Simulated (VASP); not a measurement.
# BIr (P-6m2) in VASP: notebook

The runs below take BIr through single point, with r2SCAN.

Program: VASP 6.6.1. These are calculated values, not measurements. Logs are shortened: lines on timing, memory, paths and dates and some standing lists are left out, and cuts for length are marked.

## (1) The crystal as given

It takes space group P-6m2 (No. 187, hexagonal). The conventional cell has a = 3.042 Å, b = 3.042 Å, c = 2.703 Å, α = 90.00°, β = 90.00°, γ = 120.00°. B (site symmetry -6m2) is surrounded by 6 Ir at 2.22 Å. Ir (site symmetry -6m2) has 6 B at 2.22 Å as nearest neighbours.

The cell comes from a database or a generator and needn't be the stable form of this composition.

## (2) Single point, r2SCAN

Input file POSCAR:

```
BIr
1.0
    3.0421080792      0.0000000000      0.0000000000
   -1.5210540396      2.6345428776      0.0000000000
    0.0000000000      0.0000000000      2.7029723100
B Ir
1 1
Direct
    0.3333333333      0.6666666667      0.5000000000
    0.0000000000      0.0000000000      0.0000000000
```

Input file INCAR.step1:

```
PREC     = Accurate       # precision mode
ENCUT    = 520            # plane-wave cutoff, eV
ISMEAR   = 0              # smearing method
SIGMA    = 0.15           # smearing width, eV
LREAL    = F              # projectors in reciprocal space
LASPH    = T              # aspherical terms in the spheres
NELM     = 100            # most SCF steps
NBANDS   = 13             # bands
GGA      = PE             # functional
ALGO     = Normal         # electronic algorithm
EDIFF    = 1E-4           # SCF threshold, eV
LWAVE    = T              # write WAVECAR
LCHARG   = F              # write CHGCAR
```

Input file INCAR.step2:

```
PREC     = Accurate       # precision mode
ENCUT    = 520            # plane-wave cutoff, eV
EDIFF    = 1E-7           # SCF threshold, eV
ISMEAR   = 0              # smearing method
SIGMA    = 0.15           # smearing width, eV
LREAL    = F              # projectors in reciprocal space
LASPH    = T              # aspherical terms in the spheres
NELM     = 100            # most SCF steps
ALGO     = Normal         # electronic algorithm
ISIF     = 2              # what is computed and relaxed
LWAVE    = F              # write WAVECAR
LCHARG   = F              # write CHGCAR
METAGGA  = R2SCAN         # meta-GGA
LMIXTAU  = T            
NBANDS   = 13             # bands
ISTART   = 1
```

Input file KPOINTS:

```
Automatic mesh
0
Gamma
  18 18 18
```

Potentials or basis: VASP PAW PBE potentials, release 64 (B, Ir).

Started as:

```
> cat potpaw_PBE.64/B/POTCAR potpaw_PBE.64/Ir/POTCAR > POTCAR
> cp INCAR.step1 INCAR
> mpirun -np 1 vasp_std > vasp.out
> cp INCAR.step2 INCAR
> mpirun -np 1 vasp_std > vasp.out
```

OUTCAR:

```text
PREC = Accurate
   ENCUT = 520
   EDIFF = 1E-7
   ISMEAR = 0
   LREAL = F
   LASPH = T
   NELM = 100
   ISIF = 2
   METAGGA = R2SCAN
   ISTART = 1

 ion  position               nearest neighbor table
   1  0.333  0.667  0.500-   2 2.22   2 2.22   2 2.22   2 2.22   2 2.22   2 2.22
   2  0.000  0.000  0.000-   1 2.22   1 2.22   1 2.22   1 2.22   1 2.22   1 2.22

  LATTYP: Found a hexagonal cell.
 ALAT       =     3.0421080792
 C/A-ratio  =     0.8885194870

  Lattice vectors:

 A1 = (   3.0421080792,   0.0000000000,   0.0000000000)
 A2 = (  -1.5210540396,   2.6345428776,   0.0000000000)
 A3 = (   0.0000000000,   0.0000000000,   2.7029723100)

Analysis of symmetry for initial positions (statically):
=====================================================================
 Subroutine PRICEL returns:
 Original cell was already a primitive cell.

 Routine SETGRP: Setting up the symmetry group for a
 hexagonal supercell.

 Subroutine GETGRP returns: Found 12 space group operations
 (whereof 12 operations were pure point group operations)
 out of a pool of 24 trial point group operations.

The static configuration has the point symmetry D_3h.

Analysis of symmetry for dynamics (positions and initial velocities):
=====================================================================
 Subroutine PRICEL returns:
 Original cell was already a primitive cell.

 Routine SETGRP: Setting up the symmetry group for a
 hexagonal supercell.

 Subroutine GETGRP returns: Found 12 space group operations
 (whereof 12 operations were pure point group operations)
 out of a pool of 24 trial point group operations.

The dynamic configuration has the point symmetry D_3h.

 Subroutine INISYM returns: Found 12 space group operations
 (whereof 12 operations are pure point group operations),
 and found     1 'primitive' translations

----------------------------------------------------------------------------------------

                                     Primitive cell

  volume of cell :      21.6631

  direct lattice vectors                    reciprocal lattice vectors
     3.042108079  0.000000000  0.000000000     0.328719419  0.189786245  0.000000000
    -1.521054040  2.634542878  0.000000000     0.000000000  0.379572490  0.000000000
     0.000000000  0.000000000  2.702972310     0.000000000  0.000000000  0.369963094

  length of vectors
     3.042108079  3.042108079  2.702972310     0.379572490  0.379572490  0.369963094

  position of ions in fractional coordinates (direct lattice)
     0.333333333  0.666666667  0.500000000
     0.000000000  0.000000000  0.000000000

  ion indices of the primitive-cell ions
   primitive index   ion index
                 1           1
                 2           2

----------------------------------------------------------------------------------------

 KPOINTS: Automatic mesh

Automatic generation of k-mesh.
 Grid dimensions read from file:
 generate k-points for:   18   18   18

 Generating k-lattice:

  Cartesian coordinates                     Fractional coordinates (reciprocal lattice)
     0.018262190  0.010543680  0.000000000     0.055555556  0.000000000  0.000000000
     0.000000000  0.021087361  0.000000000     0.000000000  0.055555556  0.000000000
     0.000000000  0.000000000  0.020553505     0.000000000  0.000000000  0.055555556

  Length of vectors
     0.021087361  0.021087361  0.020553505

  Shift w.r.t. Gamma in fractional coordinates (k-lattice)
     0.000000000  0.000000000  0.000000000

 Subroutine IBZKPT returns following result:
 ===========================================

 Found    370 irreducible k-points:

 Following reciprocal coordinates:
            Coordinates               Weight
  0.000000  0.000000  0.000000      1.000000
  0.055556  0.000000  0.000000      6.000000
  0.111111  0.000000  0.000000      6.000000
  0.166667  0.000000  0.000000      6.000000
  0.222222  0.000000  0.000000      6.000000
  0.277778  0.000000  0.000000      6.000000
[... 16 lines left out ...]
  0.333333  0.111111  0.000000     12.000000
  0.388889  0.111111  0.000000     12.000000
 [... further k-points ...]
   k-points           NKPTS =    370   k-points in BZ     NKDIM =    370   number of bands    NBANDS=     13
   number of dos      NEDOS =    301   number of ions     NIONS =      2
   total plane-waves  NPLWV =  11520
   dimension x,y,z NGX =    24 NGY =   24 NGZ =   20
   dimension x,y,z NGXF=    48 NGYF=   48 NGZF=   40
   ions per type =               1   1
   NGX,Y,Z   is equivalent  to a cutoff of  13.12, 13.12, 12.30 a.u.
   NGXF,Y,Z  is equivalent  to a cutoff of  26.23, 26.23, 24.60 a.u.
 SYSTEM =  unknown system
   PREC   = accura    normal or accurate (medium, high low for compatibility)
   ISTART =      1    job   : 0-new  1-cont  2-samecut
   ICHARG =      0    charge: 1-file 2-atom 10-const
   ISPIN  =      1    spin polarized calculation?
   LNONCOLLINEAR =      F non collinear calculations
   LSORBIT =      F    spin-orbit coupling
   LASPH  =      T    aspherical Exc in radial PAW
   ENCUT  =  520.0 eV  38.22 Ry    6.18 a.u.   5.66  5.66  5.03*2*pi/ulx,y,z
   NELM   =    100;   NELMIN=  2; NELMDL=  0     # of ELM steps
   EDIFF  = 0.1E-06   stopping-criterion for ELM
   LREAL  =      F    real-space projection
   EDIFFG = 0.1E-05   stopping-criterion for IOM
   NSW    =      0    number of steps for IOM
   IBRION =     -1    ionic relax: 0-MD 1-quasi-New 2-CG
   NFREE  =      0    steps in history (QN), initial steepest desc. (CG)
   ISIF   =      2    stress and relaxation
   ISYM   =      2    0-nonsym 1-usesym 2-fastsym
   POTIM  = 0.5000    time-step for ionic-motion
   TEBEG  =    0.0;   TEEND  =   0.0 temperature during run
   PSTRESS=    0.0 pullay stress
   NELECT =      12.0000    total number of electrons
   NUPDOWN=      -1.0000    fix difference up-down
   EMIN   =  10.00;   EMAX   =-10.00  energy-range for DOS
   EFERMI =   0.00;   METHOD = LEGACY
   ISMEAR =     0;   SIGMA  =   0.15  broadening in eV -4-tet -1-fermi 0-gaus
   EFERMI_NEDOS =   21; number of points for ismear=-14 and -15
   IALGO  =     38    algorithm
   IMIX   =      4    mixing-type and parameters
     AMIX     =   0.40;   BMIX     =  1.00
     AMIX_MAG =   1.60;   BMIX_MAG =  1.00
  volume/ion in A,a.u.               =      10.83        73.10
  Fermi-wavevector in a.u.,A,eV,Ry     =   1.344502  2.540740 24.595051  1.807685
  Thomas-Fermi vector in A             =   2.472490
   LORBIT       =      0    0 simple, 1 ext, 2 COOP (PROOUT), +10 PAW based schemes
   METAGGA = R2SCAN    functional components
   LHFCALC =     F    Hartree Fock is set to
   AEXX    =    0.0000 exact exchange contribution
   IVDW    =     0    specifies the selected vdW correction
   LEPSILON=     F    determine dielectric tensor
   LRPA    =     F    only Hartree local field effects (RPA)
 non-spin polarized calculation
 Gauss-broadening in eV      SIGMA  =   0.15
  energy-cutoff  :      520.00
  volume of cell :       21.66
 maximum number of plane-waves:       595
 NGX is ok and might be reduce to    24
   NGX = 11   NGY = 11   NGZ = 11

 number of electron      12.0000001 magnetization

 Free energy of the ion-electron system (eV)
  ---------------------------------------------------
  ext. energy  EPLUGINS =         0.00000000
  ---------------------------------------------------
  free energy    TOTEN  =       -60.13475368 eV

  energy without entropy =      -60.12495472  energy(sigma->0) =      -60.12985420

 E-fermi :   9.1181     XC(G=0): -14.2828

 val. band max:        9.1144420169   @ k =   0.3333   0.1667   0.3889
 cond. band min:       9.1192703996   @ k =   0.3889   0.2222   0.3889
 fundamental gap:      0.0048283826
 Fermi energy:         9.1180773024

 k-point     1 :       0.0000    0.0000    0.0000
  band No.  band energies     occupation
      1      -4.8347      2.00000
      2       2.4760      2.00000
      3       3.7954      2.00000
      4       3.7954      2.00000
      5       7.9414      2.00000
      6       7.9414      2.00000
      7      12.1267      0.00000
      8      15.1999      0.00000
      9      15.1999      0.00000
     10      18.0264      0.00000
     11      23.7285      0.00000
     12      23.7285      0.00000
     13      24.4886      0.00000

 k-point     2 :       0.0556    0.0000    0.0000
  band No.  band energies     occupation
      1      -4.7592      2.00000
      2       2.4851      2.00000
      3       3.7394      2.00000
      4       3.8639      2.00000
      5       7.7769      2.00000
      6       7.9285      2.00000
      7      12.3490      0.00000
      8      14.9707      0.00000
      9      15.0464      0.00000
     10      18.2160      0.00000
     11      23.2642      0.00000
     12      23.9501      0.00000
     13      25.1045      0.00000

 k-point     3 :       0.1111    0.0000    0.0000
  band No.  band energies     occupation
      1      -4.5363      2.00000
      2       2.4942      2.00000
      3       3.6026      2.00000
      4       4.0673      2.00000
      5       7.3731      2.00000
      6       7.8913      2.00000
      7      12.9196      0.00000
      8      14.3494      0.00000
      9      14.6264      0.00000
     10      18.7371      0.00000
     11      22.7950      0.00000
     12      24.5695      0.00000
     13      25.8933      0.00000

 k-point     4 :       0.1667    0.0000    0.0000
  band No.  band energies     occupation
      1      -4.1774      2.00000
      2       2.4450      2.00000
      3       3.4730      2.00000
      4       4.3986      2.00000
      5       6.8781      2.00000
      6       7.8349      2.00000
      7      13.4757      0.00000
      8      13.6720      0.00000
      9      14.0256      0.00000
     10      19.4711      0.00000
     11      22.5939      0.00000
     12      25.4856      0.00000
     13      26.2423      0.00000

 k-point     5 :       0.2222    0.0000    0.0000
  band No.  band energies     occupation
      1      -3.7028      2.00000
      2       2.2763      2.00000
      3       3.4408      2.00000
      4       4.8457      2.00000
      5       6.3874      2.00000
      6       7.7666      2.00000
      7      12.4934      0.00000
      8      13.3216      0.00000
      9      14.4794      0.00000
     10      20.2165      0.00000
     11      22.7418      0.00000
     12      25.9046      0.00000
     13      26.5894      0.00000
[... 257 lines left out ...]
 k-point    22 :       0.2778    0.1111    0.0000
  band No.  band energies     occupation
      1      -2.3521      2.00000
      2       1.6646      2.00000
      3       3.5780      2.00000
      4       5.5815      2.00000
      5       6.1227      2.00000
      6       7.4832      2.00000
      7      10.3188      0.00000
      8      11.6334      0.00000
      9      16.1858      0.00000
     10      21.5222      0.00000
     11      23.5771      0.00000
     12      24.7036      0.00000
     13      28.5927      0.00000

 k-point    23 :       0.3333    0.1111    0.0000
  band No.  band energies     occupation
      1      -1.7817      2.00000
      2       1.4198      2.00000
      3       3.5960      2.00000
      4       5.3539      2.00000
      5       6.7142      2.00000
      6       7.4065      2.00000
      7       9.6216      0.00000
      8      11.0033      0.00000
      9      16.6832      0.00000
     10      21.5909      0.00000
     11      23.2272      0.00000
     12      25.3180      0.00000
     13      28.6575      0.00000

 k-point    24 :       0.3889    0.1111    0.0000
  band No.  band energies     occupation
      1      -1.3413      2.00000
      2       1.2349      2.00000
      3       3.5720      2.00000
      4       5.2143      2.00000
      5       7.2345      2.00000
      6       7.3568      2.00000
      7       9.1345      0.87726
      8      10.5165      0.00000
      9      16.9929      0.00000
     10      21.6550      0.00000
     11      22.7565      0.00000
     12      25.9895      0.00000
     13      28.8137      0.00000

 [... further k-points ...]
[... 5 lines left out ...]
  --------------------------------------------------------------------------------------
  -------------------------------------------------------------------------------------
  Total       -0.0295184     -0.0295184      0.0472542      0.0000000     -0.0000000      0.0000000
  in kB       -2.1831451     -2.1831451      3.4948606      0.0000000     -0.0000000      0.0000000
  external PRESSURE =      -0.2904766 kB  Pullay stress =       0.0000000 kB

 VOLUME and BASIS-vectors are now :
 -----------------------------------------------------------------------------
  energy-cutoff  :      520.00
  volume of cell :       21.66
      direct lattice vectors                 reciprocal lattice vectors
     3.042108079  0.000000000  0.000000000     0.328719419  0.189786245  0.000000000
    -1.521054040  2.634542878  0.000000000     0.000000000  0.379572490  0.000000000
     0.000000000  0.000000000  2.702972310     0.000000000  0.000000000  0.369963094

 POSITION                                       TOTAL-FORCE (eV/Angst)
 -----------------------------------------------------------------------------------
     -0.00000      1.75636      1.35149         0.000000      0.000000      0.000000
      0.00000      0.00000      0.00000         0.000000      0.000000      0.000000
 -----------------------------------------------------------------------------------
    total drift:                               -0.000000      0.000000      0.000000

  FREE ENERGIE OF THE ION-ELECTRON SYSTEM (eV)
  ---------------------------------------------------
  free  energy   TOTEN  =       -60.1347536824 eV

  energy  without entropy=      -60.1249547221  energy(sigma->0) =      -60.12985420
```

It took 3.3 min on 1 thread of Intel Xeon Platinum 8259CL at 2.50GHz (Skylake/Cascade Lake), shared host; peak memory 0.23 GiB.

Results:

* Free energy: -60.1348 eV
* Pressure: 0.0 GPa
* Band gap on the k mesh: none (metal or under the smearing width)

Caveat: the PAW data sets were made with another functional, which shifts forces and pressure a little.

## (3) Single point, r2SCAN

POSCAR is that of step 2.

Input file INCAR.step1:

```
ALGO     = Normal         # electronic algorithm
EDIFF    = 1E-4           # SCF threshold, eV
ENCUT    = 520            # plane-wave cutoff, eV
GGA      = PE             # functional
ISMEAR   = 0              # smearing method
LASPH    = True           # aspherical terms in the spheres
LCHARG   = False          # write CHGCAR
LREAL    = False          # projectors in reciprocal space
LWAVE    = True           # write WAVECAR
NBANDS   = 13             # bands
NELM     = 100            # most SCF steps
PREC     = Accurate       # precision mode
SIGMA    = 0.15           # smearing width, eV
```

Input file INCAR.step2:

```
ALGO     = Normal         # electronic algorithm
EDIFF    = 1E-6           # SCF threshold, eV
ENCUT    = 520            # plane-wave cutoff, eV
ISIF     = 2              # what is computed and relaxed
ISMEAR   = 0              # smearing method
ISTART   = 1            
LASPH    = True           # aspherical terms in the spheres
LCHARG   = False          # write CHGCAR
LMIXTAU  = True         
LREAL    = False          # projectors in reciprocal space
LWAVE    = False          # write WAVECAR
METAGGA  = R2SCAN         # meta-GGA
NBANDS   = 13             # bands
NELM     = 100            # most SCF steps
PREC     = Accurate       # precision mode
SIGMA    = 0.15           # smearing width, eV
```

Input file KPOINTS:

```
k-points
0
Gamma
  21 21 20
```

Potentials or basis: VASP PAW PBE potentials, release 64 (B, Ir).

Started as:

```
> cat potpaw_PBE.64/B/POTCAR potpaw_PBE.64/Ir/POTCAR > POTCAR
> cp INCAR.step1 INCAR
> mpirun -np 1 vasp_std > vasp.out
> cp INCAR.step2 INCAR
> mpirun -np 1 vasp_std > vasp.out
```

Wall time 4.5 min (1 thread of Intel Xeon Platinum 8259CL at 2.50GHz (Skylake/Cascade Lake), shared host); peak memory 0.28 GiB.

Results (log left out):

| Item | Value |
| --- | --- |
| Free energy | -60.1352 eV |
| Pressure | 0.0 GPa |
| Band gap on the k mesh | none (metal or under the smearing width) |

Stress tensor (GPa, compression positive):
```
-0.31  0.00  0.00
 0.00 -0.31  0.00
 0.00  0.00  0.50
```

Levels at points of the mesh, in eV from the Fermi level:
| k point | band 4 | band 5 | band 6 | band 7 | band 8 | band 9 |
| --- | --- | --- | --- | --- | --- | --- |
| (0.00, 0.00, 0.00) | -5.32 | -1.18 | -1.18 | 3.01 | 6.08 | 6.08 |
| (0.00, 0.00, 0.50) | -4.76 | -3.57 | -3.57 | 1.81 | 5.01 | 5.01 |

Caveat: the PAW data sets were made with another functional, which shifts forces and pressure a little.
